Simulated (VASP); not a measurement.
# TiClO (Pmmn) in VASP: a series of runs

The runs below take TiClO through single point, with PBEsol.

Program: VASP 6.6.1. These are calculated values, not measurements. Logs are shortened: lines on timing, memory, paths and dates and some standing lists are left out, and cuts for length are marked.

## Step 1: The cell of the first run

The structure is orthorhombic, space group Pmmn (No. 59). The conventional cell has a = 3.311 Å, b = 3.713 Å, c = 7.866 Å, α = 90.00°, β = 90.00°, γ = 90.00°. Within 2.5 Å of Ti (site symmetry mm2) lie 4 O at 1.91 to 2.21 Å and 2 Cl at 2.27 Å. Within 3.4 Å of Cl (site symmetry mm2) lie 2 Ti at 2.27 Å and 5 O at 3.03 to 3.20 Å and 2 Cl at 3.31 Å. Within 2.5 Å of O (site symmetry mm2) lie 4 Ti at 1.91 to 2.21 Å.

## Step 2: Single point, PBEsol

Contents of INCAR:

```
PREC = Accurate ; ENCUT = 520
EDIFF = 1E-7 ; ISMEAR = -1
SIGMA = 0.1 ; LREAL = False
LASPH = True ; NELM = 80
ALGO = Normal ; ISIF = 2
LWAVE = False ; LCHARG = False
GGA = PS ; NBANDS = 34
```

Contents of KPOINTS:

```
Automatic mesh
0
Gamma
  8 7 4
```

Contents of POSCAR:

```
TiClO
1.0
    3.3110010475      0.0000000000      0.0000000000
    0.0000000000      3.7126313520      0.0000000000
    0.0000000000      0.0000000000      7.8660764530
Ti Cl O
2 2 2
Direct
    0.0000000000      0.5000000000      0.1220000000
    0.5000000000      0.0000000000      0.8780000000
    0.5000000000      0.5000000000      0.3200000000
    0.0000000000      0.0000000000      0.6800000000
    0.5000000000      0.5000000000      0.9350000000
    0.0000000000      0.0000000000      0.0650000000
```

Potentials or basis: VASP PAW PBE potentials, release 64 (Ti_sv, Cl, O).

On the command line:

```
> cat potpaw_PBE.64/Ti_sv/POTCAR potpaw_PBE.64/Cl/POTCAR potpaw_PBE.64/O/POTCAR > POTCAR
> mpirun -np 1 vasp_std > vasp.out
```

OUTCAR:

```text
PREC = Accurate
   ENCUT = 520
   EDIFF = 1E-7
   ISMEAR = -1
   LREAL = False
   LASPH = True
   NELM = 80
   ISIF = 2
   GGA = PS

 ion  position               nearest neighbor table
   1  0.000  0.500  0.122-   6 1.91   6 1.91   5 2.21   5 2.21   3 2.27   3 2.27
   2  0.500  0.000  0.878-   5 1.91   5 1.91   6 2.21   6 2.21   4 2.27   4 2.27
   3  0.500  0.500  0.320-   1 2.27   1 2.27
   4  0.000  0.000  0.680-   2 2.27   2 2.27
   5  0.500  0.500  0.935-   2 1.91   2 1.91   1 2.21   1 2.21
   6  0.000  0.000  0.065-   1 1.91   1 1.91   2 2.21   2 2.21

  LATTYP: Found a simple orthorhombic cell.
 ALAT       =     3.3110010475
 B/A-ratio  =     1.1213017751
 C/A-ratio  =     2.3757396449

  Lattice vectors:

 A1 = (   3.3110010475,   0.0000000000,   0.0000000000)
 A2 = (   0.0000000000,   3.7126313520,   0.0000000000)
 A3 = (   0.0000000000,   0.0000000000,   7.8660764530)

Analysis of symmetry for initial positions (statically):
=====================================================================
 Subroutine PRICEL returns:
 Original cell was already a primitive cell.

 Routine SETGRP: Setting up the symmetry group for a
 simple orthorhombic supercell.

 Subroutine GETGRP returns: Found  8 space group operations
 (whereof  4 operations were pure point group operations)
 out of a pool of  8 trial point group operations.

The static configuration has the point symmetry C_2v.
 The point group associated with its full space group is D_2h.

Analysis of symmetry for dynamics (positions and initial velocities):
=====================================================================
 Subroutine PRICEL returns:
 Original cell was already a primitive cell.

 Routine SETGRP: Setting up the symmetry group for a
 simple orthorhombic supercell.

 Subroutine GETGRP returns: Found  8 space group operations
 (whereof  4 operations were pure point group operations)
 out of a pool of  8 trial point group operations.

The dynamic configuration has the point symmetry C_2v.
 The point group associated with its full space group is D_2h.

 Subroutine INISYM returns: Found  8 space group operations
 (whereof  4 operations are pure point group operations),
 and found     1 'primitive' translations

----------------------------------------------------------------------------------------

                                     Primitive cell

  volume of cell :      96.6940

  direct lattice vectors                    reciprocal lattice vectors
     3.311001048  0.000000000  0.000000000     0.302023462  0.000000000  0.000000000
     0.000000000  3.712631352  0.000000000     0.000000000  0.269350739  0.000000000
     0.000000000  0.000000000  7.866076453     0.000000000  0.000000000  0.127128182

  length of vectors
     3.311001048  3.712631352  7.866076453     0.302023462  0.269350739  0.127128182

  position of ions in fractional coordinates (direct lattice)
     0.000000000  0.500000000  0.122000000
     0.500000000  0.000000000  0.878000000
     0.500000000  0.500000000  0.320000000
     0.000000000  0.000000000  0.680000000
     0.500000000  0.500000000  0.935000000
     0.000000000  0.000000000  0.065000000

  ion indices of the primitive-cell ions
   primitive index   ion index
                 1           1
                 2           2
                 3           3
                 4           4
                 5           5
                 6           6

----------------------------------------------------------------------------------------

 KPOINTS: Automatic mesh

Automatic generation of k-mesh.
 Grid dimensions read from file:
 generate k-points for:    8    7    4

 Generating k-lattice:

  Cartesian coordinates                     Fractional coordinates (reciprocal lattice)
     0.037752933  0.000000000  0.000000000     0.125000000  0.000000000  0.000000000
     0.000000000  0.038478677  0.000000000     0.000000000  0.142857143  0.000000000
     0.000000000  0.000000000  0.031782046     0.000000000  0.000000000  0.250000000

  Length of vectors
     0.037752933  0.038478677  0.031782046

  Shift w.r.t. Gamma in fractional coordinates (k-lattice)
     0.000000000  0.000000000  0.000000000

 Subroutine IBZKPT returns following result:
 ===========================================

 Found     60 irreducible k-points:

 Following reciprocal coordinates:
            Coordinates               Weight
  0.000000  0.000000  0.000000      1.000000
  0.125000  0.000000  0.000000      2.000000
  0.250000  0.000000  0.000000      2.000000
  0.375000  0.000000  0.000000      2.000000
  0.500000  0.000000  0.000000      1.000000
  0.000000  0.142857  0.000000      2.000000
[... 16 lines left out ...]
  0.250000  0.000000  0.250000      4.000000
  0.375000  0.000000  0.250000      4.000000
 [... further k-points ...]
   k-points           NKPTS =     60   k-points in BZ     NKDIM =     60   number of bands    NBANDS=     34
   number of dos      NEDOS =    301   number of ions     NIONS =      6
   total plane-waves  NPLWV =  47040
   dimension x,y,z NGX =    28 NGY =   28 NGZ =   60
   dimension x,y,z NGXF=    56 NGYF=   56 NGZF=  120
   ions per type =               2   2   2
   NGX,Y,Z   is equivalent  to a cutoff of  14.06, 12.54, 12.68 a.u.
   NGXF,Y,Z  is equivalent  to a cutoff of  28.12, 25.08, 25.36 a.u.
 SYSTEM =  unknown system
   PREC   = accura    normal or accurate (medium, high low for compatibility)
   ISTART =      0    job   : 0-new  1-cont  2-samecut
   ICHARG =      2    charge: 1-file 2-atom 10-const
   ISPIN  =      1    spin polarized calculation?
   LNONCOLLINEAR =      F non collinear calculations
   LSORBIT =      F    spin-orbit coupling
   LASPH  =      T    aspherical Exc in radial PAW
   ENCUT  =  520.0 eV  38.22 Ry    6.18 a.u.   6.16  6.90 14.63*2*pi/ulx,y,z
   NELM   =     80;   NELMIN=  2; NELMDL= -5     # of ELM steps
   EDIFF  = 0.1E-06   stopping-criterion for ELM
   LREAL  =      F    real-space projection
   EDIFFG = 0.1E-05   stopping-criterion for IOM
   NSW    =      0    number of steps for IOM
   IBRION =     -1    ionic relax: 0-MD 1-quasi-New 2-CG
   NFREE  =      0    steps in history (QN), initial steepest desc. (CG)
   ISIF   =      2    stress and relaxation
   ISYM   =      2    0-nonsym 1-usesym 2-fastsym
   POTIM  = 0.5000    time-step for ionic-motion
   TEBEG  =    0.0;   TEEND  =   0.0 temperature during run
   PSTRESS=    0.0 pullay stress
   NELECT =      50.0000    total number of electrons
   NUPDOWN=      -1.0000    fix difference up-down
   EMIN   =  10.00;   EMAX   =-10.00  energy-range for DOS
   EFERMI =   0.00;   METHOD = LEGACY
   ISMEAR =    -1;   SIGMA  =   0.10  broadening in eV -4-tet -1-fermi 0-gaus
   EFERMI_NEDOS =   21; number of points for ismear=-14 and -15
   IALGO  =     38    algorithm
   IMIX   =      4    mixing-type and parameters
     AMIX     =   0.40;   BMIX     =  1.00
     AMIX_MAG =   1.60;   BMIX_MAG =  1.00
  volume/ion in A,a.u.               =      16.12       108.75
  Fermi-wavevector in a.u.,A,eV,Ry     =   1.314009  2.483117 23.492093  1.726620
  Thomas-Fermi vector in A             =   2.444292
   LORBIT       =      0    0 simple, 1 ext, 2 COOP (PROOUT), +10 PAW based schemes
   GGA     = PS    functional components
   LHFCALC =     F    Hartree Fock is set to
   AEXX    =    0.0000 exact exchange contribution
   IVDW    =     0    specifies the selected vdW correction
   LEPSILON=     F    determine dielectric tensor
   LRPA    =     F    only Hartree local field effects (RPA)
 non-spin polarized calculation
  energy-cutoff  :      520.00
  volume of cell :       96.69
 maximum number of plane-waves:      2632
 NGX is ok and might be reduce to    28
   NGX = 13   NGY = 13   NGZ = 29

 number of electron      49.9999994 magnetization

 Free energy of the ion-electron system (eV)
  ---------------------------------------------------
  ext. energy  EPLUGINS =         0.00000000
  ---------------------------------------------------
  free energy    TOTEN  =       -44.74470762 eV

  energy without entropy =      -44.57583368  energy(sigma->0) =      -44.66027065

 E-fermi :   6.1057     XC(G=0): -10.0396

 val. band max:        6.0838904113   @ k =   0.0000   0.1429   0.0000
 cond. band min:       6.1137264983   @ k =   0.2500   0.1429   0.5000
 fundamental gap:      0.0298360870
 Fermi energy:         6.1056803023

 k-point     1 :       0.0000    0.0000    0.0000
  band No.  band energies     occupation
      1     -52.0680      2.00000
      2     -52.0269      2.00000
      3     -28.6936      2.00000
      4     -28.5689      2.00000
      5     -28.4818      2.00000
      6     -28.3911      2.00000
[... 26 lines left out ...]
     33       8.5580      0.00000
     34       8.5690      0.00000

 k-point     2 :       0.1250    0.0000    0.0000
  band No.  band energies     occupation
      1     -52.0650      2.00000
      2     -52.0269      2.00000
      3     -28.6873      2.00000
      4     -28.5721      2.00000
      5     -28.4768      2.00000
      6     -28.4218      2.00000
[... 26 lines left out ...]
     33       8.7213      0.00000
     34       8.8781      0.00000

 k-point     3 :       0.2500    0.0000    0.0000
  band No.  band energies     occupation
      1     -52.0568      2.00000
      2     -52.0277      2.00000
      3     -28.6700      2.00000
      4     -28.5818      2.00000
      5     -28.4814      2.00000
      6     -28.4798      2.00000
[... 26 lines left out ...]
     33       8.9433      0.00000
     34       9.0411      0.00000
[... 704 lines left out ...]
 k-point    23 :       0.2500    0.0000    0.2500
  band No.  band energies     occupation
      1     -52.0568      2.00000
      2     -52.0277      2.00000
      3     -28.6700      2.00000
      4     -28.5818      2.00000
      5     -28.4814      2.00000
      6     -28.4798      2.00000
[... 26 lines left out ...]
     33       8.9086      0.00000
     34       9.0105      0.00000

 k-point    24 :       0.3750    0.0000    0.2500
  band No.  band energies     occupation
      1     -52.0465      2.00000
      2     -52.0307      2.00000
      3     -28.6460      2.00000
      4     -28.5983      2.00000
      5     -28.5311      2.00000
      6     -28.5167      2.00000
[... 26 lines left out ...]
     33       8.8542      0.00000
     34       9.0867      0.00000

 [... further k-points ...]

------------------------ aborting loop because EDIFF is reached ----------------------------------------

  FORCE on cell =-STRESS in cart. coord.  units (eV):
  Direction    XX          YY          ZZ          XY          YZ          ZX
  --------------------------------------------------------------------------------------
  -------------------------------------------------------------------------------------
  Total        1.1600342      4.1587810      5.6843508      0.0000000      0.0000000      0.0000000
  in kB       19.2212686     68.9092188     94.1872561      0.0000000      0.0000000      0.0000000
  external PRESSURE =      60.7725812 kB  Pullay stress =       0.0000000 kB

 VOLUME and BASIS-vectors are now :
 -----------------------------------------------------------------------------
  energy-cutoff  :      520.00
  volume of cell :       96.69
      direct lattice vectors                 reciprocal lattice vectors
     3.311001048  0.000000000  0.000000000     0.302023462  0.000000000  0.000000000
     0.000000000  3.712631352  0.000000000     0.000000000  0.269350739  0.000000000
     0.000000000  0.000000000  7.866076453     0.000000000  0.000000000  0.127128182

 POSITION                                       TOTAL-FORCE (eV/Angst)
 -----------------------------------------------------------------------------------
      0.00000      1.85632      0.95966         0.000000      0.000000     -1.818064
      1.65550      0.00000      6.90642         0.000000      0.000000      1.818064
      1.65550      1.85632      2.51714         0.000000      0.000000      1.838734
      0.00000      0.00000      5.34893         0.000000      0.000000     -1.838734
      1.65550      1.85632      7.35478         0.000000      0.000000      0.243192
      0.00000      0.00000      0.51129         0.000000      0.000000     -0.243192
 -----------------------------------------------------------------------------------
    total drift:                                0.000000      0.000000      0.000000

  FREE ENERGIE OF THE ION-ELECTRON SYSTEM (eV)
  ---------------------------------------------------
  free  energy   TOTEN  =       -44.7447076236 eV

  energy  without entropy=      -44.5758336777  energy(sigma->0) =      -44.66027065
```

Wall time 5.8 min (1 thread of Intel Xeon 8259CL, shared host); peak memory 0.31 GiB.

Results:

```yaml
Free_energy: -44.7447 eV
Pressure: 6.1 GPa
Largest_force: 1.839 eV/Å
Band_gap_on_the_k_mesh: zero (bands 25 and 26 overlap by 0.77 eV)
```

Forces in eV/Å, atoms in the order of the input:
```
Ti   0.000  0.000 -1.818
Ti   0.000  0.000  1.818
Cl   0.000  0.000  1.839
Cl   0.000  0.000 -1.839
O    0.000  0.000  0.243
O    0.000  0.000 -0.243
```

Stress tensor (GPa, compression positive):
```
1.92 0.00 0.00
0.00 6.89 0.00
0.00 0.00 9.42
```

Levels at points of the mesh, in eV from the Fermi level:
| k point | band 22 | band 23 | band 24 | band 25 | band 26 | band 27 |
| --- | --- | --- | --- | --- | --- | --- |
| (0.00, 0.00, 0.00) | -4.46 | -4.35 | -3.98 | -0.62 | -0.41 | -0.13 |
| (0.50, 0.00, 0.00) | -4.70 | -4.42 | -4.42 | 0.11 | 0.11 | 0.76 |
| (0.00, 0.00, 0.50) | -4.62 | -4.48 | -4.03 | -0.59 | -0.41 | -0.14 |
| (0.50, 0.00, 0.50) | -4.78 | -4.42 | -4.42 | 0.13 | 0.13 | 0.77 |

Caveat: the stress differs along the axes, from 2 to 9 GPa; the PAW data sets were made with another functional, which shifts forces and pressure a little; semilocal functionals often make such compounds metallic where correlation or magnetic order opens a gap, which also shifts bond lengths.

## Step 3: Single point, PBEsol

This run uses another cell than the first one, of 16.63 Å³/atom.

Contents of INCAR:

```
PREC = Accurate
ENCUT = 520
EDIFF = 1E-6
ISMEAR = -1
SIGMA = 0.1
LREAL = False
LASPH = True
NELM = 80
ALGO = Normal
ISIF = 2
LWAVE = False
LCHARG = False
GGA = PS
NBANDS = 34
```

Contents of KPOINTS:

```
regular mesh
0
Gamma
  8 7 4
```

Edit POSCAR of step 2 so:

```diff
@@ -2,5 +2,5 @@
 1.0
-    3.3110010475      0.0000000000      0.0000000000
-    0.0000000000      3.7126313520      0.0000000000
-    0.0000000000      0.0000000000      7.8660764530
+    3.3458562515      0.0000000000      0.0000000000
+    0.0000000000      3.7517145542      0.0000000000
+    0.0000000000      0.0000000000      7.9488833430
 Ti Cl O
```

Potentials or basis: VASP PAW PBE potentials, release 64 (Ti_sv, Cl, O).

On the command line:

```
> cat potpaw_PBE.64/Ti_sv/POTCAR potpaw_PBE.64/Cl/POTCAR potpaw_PBE.64/O/POTCAR > POTCAR
> mpirun -np 1 vasp_std > vasp.out
```

Run time: 5.4 min. Hardware: 1 thread of Intel Xeon 8259CL, shared host; peak memory 0.32 GiB.

It converged, with:

| Property | Result |
| --- | --- |
| Free energy | -44.8241 eV |
| Pressure | 2.0 GPa |
| Largest force | 1.811 eV/Å |
| Band gap on the k mesh | zero (bands 25 and 26 overlap by 0.75 eV) |

Forces on the atoms (eV/Å):
```
Ti   0.000  0.000 -1.811
Ti   0.000  0.000  1.811
Cl   0.000  0.000  1.413
Cl   0.000  0.000 -1.413
O    0.000  0.000  0.257
O    0.000  0.000 -0.257
```

Stress tensor (GPa, compression positive):
```
-1.57  0.00  0.00
 0.00  1.99  0.00
 0.00  0.00  5.63
```

Levels at points of the mesh, in eV from the Fermi level:
```tsv
k point	band 22	band 23	band 24	band 25	band 26	band 27
(0.00, 0.00, 0.00)	-4.39	-4.26	-3.88	-0.58	-0.38	-0.11
(0.50, 0.00, 0.00)	-4.58	-4.33	-4.33	0.10	0.10	0.72
(0.00, 0.00, 0.50)	-4.52	-4.42	-3.93	-0.56	-0.38	-0.13
(0.50, 0.00, 0.50)	-4.65	-4.33	-4.33	0.11	0.11	0.73
```

Caveat: the stress differs along the axes, from -2 to 6 GPa; the PAW data sets were made with another functional, which shifts forces and pressure a little; this functional lacks dispersion, which binds layers or chains, so the pressure and a relaxed spacing across them are unreliable; semilocal functionals often make such compounds metallic where correlation or magnetic order opens a gap, which also shifts bond lengths.

## Step 4: Single point, PBEsol

This run uses another cell than the first one, of 17.66 Å³/atom.

Contents of INCAR:

```
ALGO = Normal
EDIFF = 1E-7
ENCUT = 520
GGA = PS
ISIF = 2
ISMEAR = -1
LASPH = True
LCHARG = False
LREAL = False
LWAVE = False
NBANDS = 34
NELM = 100
PREC = Accurate
SIGMA = 0.1
```

Contents of KPOINTS:

```
k-points
0
Gamma
  8 7 4
```

Edit POSCAR of step 3 so:

```diff
@@ -2,5 +2,5 @@
 1.0
-    3.3458562515      0.0000000000      0.0000000000
-    0.0000000000      3.7517145542      0.0000000000
-    0.0000000000      0.0000000000      7.9488833430
+    3.4134675231      0.0000000000      0.0000000000
+    0.0000000000      3.8275271930      0.0000000000
+    0.0000000000      0.0000000000      8.1095101214
 Ti Cl O
```

On the command line:

```
> cat potpaw_PBE.64/Ti_sv/POTCAR potpaw_PBE.64/Cl/POTCAR potpaw_PBE.64/O/POTCAR > POTCAR
> mpirun -np 1 vasp_std > vasp.out
```

Run time: 4.8 min. Hardware: 1 thread of Intel Xeon 8259CL, shared host; peak memory 0.33 GiB.

The run converged. Its results:

* Free energy: -44.7763 eV
* Pressure: -4.4 GPa
* Largest force: 1.781 eV/Å
* Band gap on the k mesh: zero (bands 25 and 26 overlap by 0.69 eV)

Forces on the atoms (eV/Å):
```
Ti   0.000  0.000 -1.781
Ti   0.000  0.000  1.781
Cl   0.000  0.000  0.685
Cl   0.000  0.000 -0.685
O    0.000  0.000  0.286
O    0.000  0.000 -0.286
```

Stress tensor (GPa, compression positive):
```
-7.01  0.00  0.00
 0.00 -5.79  0.00
 0.00  0.00 -0.40
```

Levels at points of the mesh, in eV from the Fermi level:
```csv
k point,band 22,band 23,band 24,band 25,band 26,band 27
"(0.00, 0.00, 0.00)",-4.26,-4.09,-3.70,-0.52,-0.34,-0.09
"(0.50, 0.00, 0.00)",-4.34,-4.15,-4.15,0.09,0.09,0.64
"(0.00, 0.00, 0.50)",-4.33,-4.28,-3.73,-0.49,-0.34,-0.11
"(0.50, 0.00, 0.50)",-4.39,-4.15,-4.15,0.10,0.10,0.65
```

Caveat: the stress differs along the axes, from -7 to -0 GPa; the PAW data sets were made with another functional, which shifts forces and pressure a little; this functional lacks dispersion, which binds layers or chains, so the pressure and a relaxed spacing across them are unreliable; semilocal functionals often make such compounds metallic where correlation or magnetic order opens a gap, which also shifts bond lengths.

[end of part 1 of 2]

The gap in the log of VASP goes by the Fermi energy; the results here count the filled bands.